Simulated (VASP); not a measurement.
# VAgO3 (C2/c) in VASP: electric field gradients with r2SCAN

Aim: the electric field gradients of VAgO3 with r2SCAN.

Everything below comes from runs of VASP 6.6.1. Logs are shortened: lines on timing, memory, paths and dates and some standing lists are left out, and cuts for length are marked.

## (1) The cell of the first run

It takes space group C2/c (No. 15, monoclinic). The conventional cell has a = 10.740 Å, b = 9.908 Å, c = 5.803 Å, α = 90.00°, β = 111.31°, γ = 90.00°. Within 2.2 Å of V (site symmetry 1) lie 4 O at 1.68 to 1.80 Å. Ag (site symmetry 2) has 4 O at 2.19 to 2.45 Å within 2.9 Å. Ag (site symmetry 2) has 6 O at 2.31 to 2.51 Å and 5 Ag at 3.19 to 3.35 Å within 3.4 Å. O (site symmetry 1) has 2 V at 1.79 to 1.80 Å within 2.4 Å. Within 2.2 Å of O (site symmetry 1) lie 1 V at 1.68 Å and 1 Ag at 2.19 Å. Within 2.2 Å of O (site symmetry 1) lie 1 V at 1.68 Å.

## (2) Electric field gradients, r2SCAN

Input file POSCAR:

```
VAgO3
1.0
    5.3698908546     -4.9539106100      0.0000000000
    5.3698908546      4.9539106100      0.0000000000
   -2.1086692541      0.0000000000      5.4061930478
V Ag O
4 4 12
Direct
    0.9016346700      0.7343485300      0.2663159900
    0.2656514700      0.0983653300      0.2336840100
    0.0983653300      0.2656514700      0.7336840100
    0.7343485300      0.9016346700      0.7663159900
    0.7372937300      0.2627062700      0.2500000000
    0.2627062700      0.7372937300      0.7500000000
    0.4151926900      0.5848073100      0.2500000000
    0.5848073100      0.4151926900      0.7500000000
    0.8373350400      0.9050898000      0.5202483700
    0.0949102000      0.1626649600      0.9797516300
    0.1626649600      0.0949102000      0.4797516300
    0.9050898000      0.8373350400      0.0202483700
    0.1117798500      0.6309086600      0.3602544900
    0.3690913400      0.8882201500      0.1397455100
    0.8882201500      0.3690913400      0.6397455100
    0.6309086600      0.1117798500      0.8602544900
    0.5697111100      0.7313153700      0.6534535200
    0.2686846300      0.4302888900      0.8465464800
    0.4302888900      0.2686846300      0.3465464800
    0.7313153700      0.5697111100      0.1534535200
```

Input file INCAR.step1:

```
PREC = Accurate ; ENCUT = 520
ISMEAR = -1 ; SIGMA = 0.02
LREAL = Auto ; LASPH = True
NELM = 100 ; NBANDS = 100
GGA = PE ; ALGO = Normal
EDIFF = 1E-4 ; LWAVE = True
LCHARG = False
```

Input file INCAR.step2:

```
PREC = Accurate ; ENCUT = 520
EDIFF = 1E-8 ; ISMEAR = -1
SIGMA = 0.02 ; LREAL = Auto
LASPH = True ; NELM = 100
ALGO = Normal ; ISIF = 2
LWAVE = False ; LCHARG = False
METAGGA = R2SCAN ; LMIXTAU = True
LEFG = True ; NBANDS = 100
ISTART = 1
```

Input file KPOINTS:

```
regular mesh
0
Gamma
  3 3 4
```

Potentials or basis: VASP PAW PBE potentials, release 64 (V_sv, Ag, O).

Launch:

```
$ cat potpaw_PBE.64/V_sv/POTCAR potpaw_PBE.64/Ag/POTCAR potpaw_PBE.64/O/POTCAR > POTCAR
$ cp INCAR.step1 INCAR
$ mpirun -np 1 vasp_std > vasp.out
$ cp INCAR.step2 INCAR
$ mpirun -np 1 vasp_std > vasp.out
```

OUTCAR:

```text
PREC = Accurate
   ENCUT = 520
   EDIFF = 1E-8
   ISMEAR = -1
   LREAL = Auto
   LASPH = True
   NELM = 100
   ISIF = 2
   METAGGA = R2SCAN
   ISTART = 1

 ion  position               nearest neighbor table
   1  0.902  0.734  0.266-  20 1.68  13 1.68  12 1.79   9 1.80
   2  0.266  0.098  0.234-  19 1.68  14 1.68  11 1.79  10 1.80
   3  0.098  0.266  0.734-  18 1.68  15 1.68  10 1.79  11 1.80
   4  0.734  0.902  0.766-  17 1.68  16 1.68   9 1.79  12 1.80
   5  0.737  0.263  0.250-  15 2.19  16 2.19  19 2.45  20 2.45   7 3.19   8 3.27   8 3.27
   6  0.263  0.737  0.750-  13 2.19  14 2.19  17 2.45  18 2.45   8 3.19   7 3.27   7 3.27
   7  0.415  0.585  0.250-  17 2.31  18 2.31  13 2.44  14 2.44  19 2.51  20 2.51   5 3.19   6 3.27
                             6 3.27   8 3.35   8 3.35
   8  0.585  0.415  0.750-  19 2.31  20 2.31  15 2.44  16 2.44  17 2.51  18 2.51   6 3.19   5 3.27
                             5 3.27   7 3.35   7 3.35
   9  0.837  0.905  0.520-   4 1.79   1 1.80
  10  0.095  0.163  0.980-   3 1.79   2 1.80
  11  0.163  0.095  0.480-   2 1.79   3 1.80
  12  0.905  0.837  0.020-   1 1.79   4 1.80
  13  0.112  0.631  0.360-   1 1.68   6 2.19   7 2.44
  14  0.369  0.888  0.140-   2 1.68   6 2.19   7 2.44
  15  0.888  0.369  0.640-   3 1.68   5 2.19   8 2.44
  16  0.631  0.112  0.860-   4 1.68   5 2.19   8 2.44
  17  0.570  0.731  0.653-   4 1.68   7 2.31   6 2.45   8 2.51
  18  0.269  0.430  0.847-   3 1.68   7 2.31   6 2.45   8 2.51
  19  0.430  0.269  0.347-   2 1.68   8 2.31   5 2.45   7 2.51
  20  0.731  0.570  0.153-   1 1.68   8 2.31   5 2.45   7 2.51

  LATTYP: Found a base centered monoclinic cell.
 ALAT       =    10.7397817092
 B/A-ratio  =     0.9225346928
 C/A-ratio  =     0.5403163261
 COS(beta)  =    -0.3633832637

  Lattice vectors:

 A1 = (   5.3698908546,  -4.9539106100,   0.0000000000)
 A2 = (   5.3698908546,   4.9539106100,   0.0000000000)
 A3 = (  -2.1086692541,   0.0000000000,   5.4061930478)

Analysis of symmetry for initial positions (statically):
=====================================================================
 Subroutine PRICEL returns:
 Original cell was already a primitive cell.

 Routine SETGRP: Setting up the symmetry group for a
 base centered monoclinic supercell.

 Subroutine GETGRP returns: Found  4 space group operations
 (whereof  2 operations were pure point group operations)
 out of a pool of  4 trial point group operations.

The static configuration has the point symmetry S_2 .
 The point group associated with its full space group is C_2h.

Analysis of symmetry for dynamics (positions and initial velocities):
=====================================================================
 Subroutine PRICEL returns:
 Original cell was already a primitive cell.

 Routine SETGRP: Setting up the symmetry group for a
 base centered monoclinic supercell.

 Subroutine GETGRP returns: Found  4 space group operations
 (whereof  2 operations were pure point group operations)
 out of a pool of  4 trial point group operations.

The dynamic configuration has the point symmetry S_2 .
 The point group associated with its full space group is C_2h.

 Subroutine INISYM returns: Found  4 space group operations
 (whereof  2 operations are pure point group operations),
 and found     1 'primitive' translations

----------------------------------------------------------------------------------------

                                     Primitive cell

  volume of cell :     287.6307

  direct lattice vectors                    reciprocal lattice vectors
     5.369890855 -4.953910610  0.000000000     0.093111762 -0.100930364  0.036317961
     5.369890855  4.953910610  0.000000000     0.093111762  0.100930364  0.036317961
    -2.108669254  0.000000000  5.406193048     0.000000000  0.000000000  0.184973047

  length of vectors
     7.305953608  7.305953608  5.802879397     0.142041307  0.142041307  0.184973047

  position of ions in fractional coordinates (direct lattice)
     0.901634670  0.734348530  0.266315990
     0.265651470  0.098365330  0.233684010
     0.098365330  0.265651470  0.733684010
[... 109 lines left out ...]
   POTIM  = 0.5000    time-step for ionic-motion
   TEBEG  =    0.0;   TEEND  =   0.0 temperature during run
   PSTRESS=    0.0 pullay stress
   NELECT =     168.0000    total number of electrons
   NUPDOWN=      -1.0000    fix difference up-down
   EMIN   =  10.00;   EMAX   =-10.00  energy-range for DOS
   EFERMI =   0.00;   METHOD = LEGACY
   ISMEAR =    -1;   SIGMA  =   0.02  broadening in eV -4-tet -1-fermi 0-gaus
   EFERMI_NEDOS =   21; number of points for ismear=-14 and -15
   IALGO  =     38    algorithm
   IMIX   =      4    mixing-type and parameters
     AMIX     =   0.40;   BMIX     =  1.00
     AMIX_MAG =   1.60;   BMIX_MAG =  1.00
  volume/ion in A,a.u.               =      14.38        97.05
  Fermi-wavevector in a.u.,A,eV,Ry     =   1.368462  2.586019 25.479485  1.872689
  Thomas-Fermi vector in A             =   2.494424
   LORBIT       =      0    0 simple, 1 ext, 2 COOP (PROOUT), +10 PAW based schemes
   METAGGA = R2SCAN    functional components
   LHFCALC =     F    Hartree Fock is set to
   AEXX    =    0.0000 exact exchange contribution
   IVDW    =     0    specifies the selected vdW correction
   LEPSILON=     F    determine dielectric tensor
   LRPA    =     F    only Hartree local field effects (RPA)
 non-spin polarized calculation
  energy-cutoff  :      520.00
  volume of cell :      287.63
 maximum number of plane-waves:      7762
 NGX is ok and might be reduce to    54
   NGX = 27   NGY = 27   NGZ = 21

 number of electron     168.0000002 magnetization

 Free energy of the ion-electron system (eV)
  ---------------------------------------------------
  ext. energy  EPLUGINS =         0.00000000
  ---------------------------------------------------
  free energy    TOTEN  =      -250.55425224 eV

  energy without entropy =     -250.55425224  energy(sigma->0) =     -250.55425224

 E-fermi :   3.0917     XC(G=0): -10.6171

 val. band max:        2.4494847406   @ k =   0.0000   0.0000   0.0000
 cond. band min:       4.3854498391   @ k =   0.3333   0.3333   0.5000
 fundamental gap:      1.9359650985
 Fermi energy:         3.0917424968

 k-point     1 :       0.0000    0.0000    0.0000
  band No.  band energies     occupation
      1     -64.9870      2.00000
      2     -64.9868      2.00000
      3     -64.9809      2.00000
      4     -64.9808      2.00000
      5     -37.8347      2.00000
      6     -37.8317      2.00000
[... 1375 lines left out ...]
     95       6.1632      0.00000
     96       6.1632      0.00000
 [bands above 96 left out]

------------------------ aborting loop because EDIFF is reached ----------------------------------------

  FORCE on cell =-STRESS in cart. coord.  units (eV):
  Direction    XX          YY          ZZ          XY          YZ          ZX
  --------------------------------------------------------------------------------------
  -------------------------------------------------------------------------------------
  Total       -1.3505170     -1.4479780     -0.8862812      0.0000000      0.0000000     -0.2415543
  in kB       -7.5227300     -8.0656132     -4.9368161      0.0000000      0.0000000     -1.3455199
  external PRESSURE =      -6.8417198 kB  Pullay stress =       0.0000000 kB

 VOLUME and BASIS-vectors are now :
 -----------------------------------------------------------------------------
  energy-cutoff  :      520.00
  volume of cell :      287.63
      direct lattice vectors                 reciprocal lattice vectors
     5.369890855 -4.953910610  0.000000000     0.093111762 -0.100930364  0.036317961
     5.369890855  4.953910610  0.000000000     0.093111762  0.100930364  0.036317961
    -2.108669254  0.000000000  5.406193048     0.000000000  0.000000000  0.184973047

 POSITION                                       TOTAL-FORCE (eV/Angst)
 -----------------------------------------------------------------------------------
      8.22348     -0.82872      1.43976        -0.113162     -0.113351     -0.015688
      1.46197     -0.82872      1.26334         0.113162     -0.113351      0.015688
      0.40763      0.82872      3.96644         0.113162      0.113351      0.015688
      7.16914      0.82872      4.14285        -0.113162      0.113351     -0.015688
      4.84272     -2.35106      1.35155         0.000000     -0.013006      0.000000
      3.78839      2.35106      4.05464         0.000000      0.013006      0.000000
[... 12 lines left out ...]
      3.02266     -0.80057      1.87350        -0.203174      0.001250     -0.092322
      6.66279     -0.80057      0.82960         0.203174      0.001250      0.092322
 -----------------------------------------------------------------------------------
    total drift:                               -0.000000      0.000000      0.000000

  FREE ENERGIE OF THE ION-ELECTRON SYSTEM (eV)
  ---------------------------------------------------
  free  energy   TOTEN  =      -250.5542522388 eV

  energy  without entropy=     -250.5542522388  energy(sigma->0) =     -250.55425224

 Electric field gradients (V/A^2)
---------------------------------------------------------------------
 ion       V_xx      V_yy      V_zz      V_xy      V_xz      V_yz
---------------------------------------------------------------------
   1       1.400    -7.941     6.541    21.820    -6.229    13.532
   2       1.400    -7.941     6.541   -21.820    -6.229   -13.532
   3       1.400    -7.941     6.541    21.820    -6.229    13.532
   4       1.400    -7.941     6.541   -21.820    -6.229   -13.532
   5      20.730    63.714   -84.443    -0.000   -28.400     0.000
   6      20.730    63.714   -84.443    -0.000   -28.400    -0.000
[... 12 lines left out ...]
  19      12.296   -29.867    17.571    14.290     3.518    -4.084
  20      12.296   -29.867    17.571   -14.290     3.518     4.084
---------------------------------------------------------------------

 Electric field gradients after diagonalization (V/A^2)
 (convention: |V_zz| > |V_xx| > |V_yy|)
----------------------------------------------------------------------
 ion       V_xx      V_yy      V_zz     asymmetry (V_yy - V_xx)/ V_zz
----------------------------------------------------------------------
   1      20.472    10.683   -31.155       0.314
   2      20.472    10.683   -31.155       0.314
   3      20.472    10.683   -31.155       0.314
   4      20.472    10.683   -31.155       0.314
   5      63.714    27.909   -91.622       0.391
   6      63.714    27.909   -91.622       0.391
[... 12 lines left out ...]
  19      19.619    15.102   -34.721       0.130
  20      19.619    15.102   -34.721       0.130
----------------------------------------------------------------------

           NMR quadrupolar parameters

 Cq : quadrupolar parameter    Cq=e*Q*V_zz/h
 eta: asymmetry parameters     (V_yy - V_xx)/ V_zz
 Q  : nuclear electric quadrupole moment in mb (millibarn)
----------------------------------------------------------------------
 ion       Cq(MHz)       eta       Q (mb)
----------------------------------------------------------------------
   1      -0.075       0.314       1.000
   2      -0.075       0.314       1.000
   3      -0.075       0.314       1.000
   4      -0.075       0.314       1.000
   5      -0.222       0.391       1.000
   6      -0.222       0.391       1.000
[... 12 lines left out ...]
  19      -0.084       0.130       1.000
  20      -0.084       0.130       1.000
----------------------------------------------------------------------
```

Wall time 30 min (1 thread of AMD EPYC 9R45 (Zen 5), shared host); peak memory 0.52 GiB.

Results:

```
Free energy                             : -250.5543 eV
Pressure                                : -0.7 GPa
Largest force                           : 0.238 eV/Å
Band gap on the k mesh                  : 1.94 eV (least direct gap 2.07 eV)
Largest electric field gradient by atom : V -31.2; Ag -91.6, -30.9 (each value once); O +32.5, -44.3, -34.7 (each value once) V/Å²
```

Forces in eV/Å, atoms in the order of the input:
```
V   -0.113 -0.113 -0.016
V    0.113 -0.113  0.016
V    0.113  0.113  0.016
V   -0.113  0.113 -0.016
Ag   0.000 -0.013  0.000
Ag   0.000  0.013  0.000
Ag   0.000  0.004  0.000
Ag   0.000 -0.004  0.000
O   -0.058 -0.038  0.006
O    0.058 -0.038 -0.006
O    0.058  0.038 -0.006
O   -0.058  0.038  0.006
O   -0.054  0.220 -0.071
O    0.054  0.220  0.071
O    0.054 -0.220  0.071
O   -0.054 -0.220 -0.071
O    0.203 -0.001  0.092
O   -0.203 -0.001 -0.092
O   -0.203  0.001 -0.092
O    0.203  0.001  0.092
```

Levels at points of the mesh, in eV from the valence-band top:
| k point | band 81 | band 82 | band 83 | band 84 | band 85 | band 86 | band 87 | band 88 |
| --- | --- | --- | --- | --- | --- | --- | --- | --- |
| (0.00, 0.00, 0.00) | -0.49 | -0.48 | -0.34 | 0.00 | 2.07 | 2.15 | 2.17 | 2.25 |
| (0.00, 0.00, 0.50) | -0.52 | -0.52 | -0.27 | -0.27 | 2.09 | 2.09 | 2.34 | 2.34 |

Electric field gradients, principal values (V/Å²):
| atom | least | middle | greatest (by size) |
| --- | --- | --- | --- |
| 1 V | 10.683 | 20.472 | -31.155 |
| 2 V | 10.683 | 20.472 | -31.155 |
| 3 V | 10.683 | 20.472 | -31.155 |
| 4 V | 10.683 | 20.472 | -31.155 |
| 5 Ag | 27.909 | 63.714 | -91.622 |
| 6 Ag | 27.909 | 63.714 | -91.622 |
| 7 Ag | 10.603 | 20.337 | -30.940 |
| 8 Ag | 10.603 | 20.337 | -30.940 |
| 9 O | -5.455 | -27.007 | 32.462 |
| 10 O | -5.455 | -27.007 | 32.462 |
| 11 O | -5.455 | -27.007 | 32.462 |
| 12 O | -5.455 | -27.007 | 32.462 |
| 13 O | 13.234 | 31.060 | -44.294 |
| 14 O | 13.234 | 31.060 | -44.294 |
| 15 O | 13.234 | 31.060 | -44.294 |
| 16 O | 13.234 | 31.060 | -44.294 |
| 17 O | 15.102 | 19.619 | -34.721 |
| 18 O | 15.102 | 19.619 | -34.721 |
| 19 O | 15.102 | 19.619 | -34.721 |
| 20 O | 15.102 | 19.619 | -34.721 |

Caveat: without QUAD_EFG the Cq values of the log hold for a quadrupole moment of 1 mb, not for the nuclei; the PAW data sets were made with another functional, which shifts forces and pressure a little. A k mesh can miss the band edges.
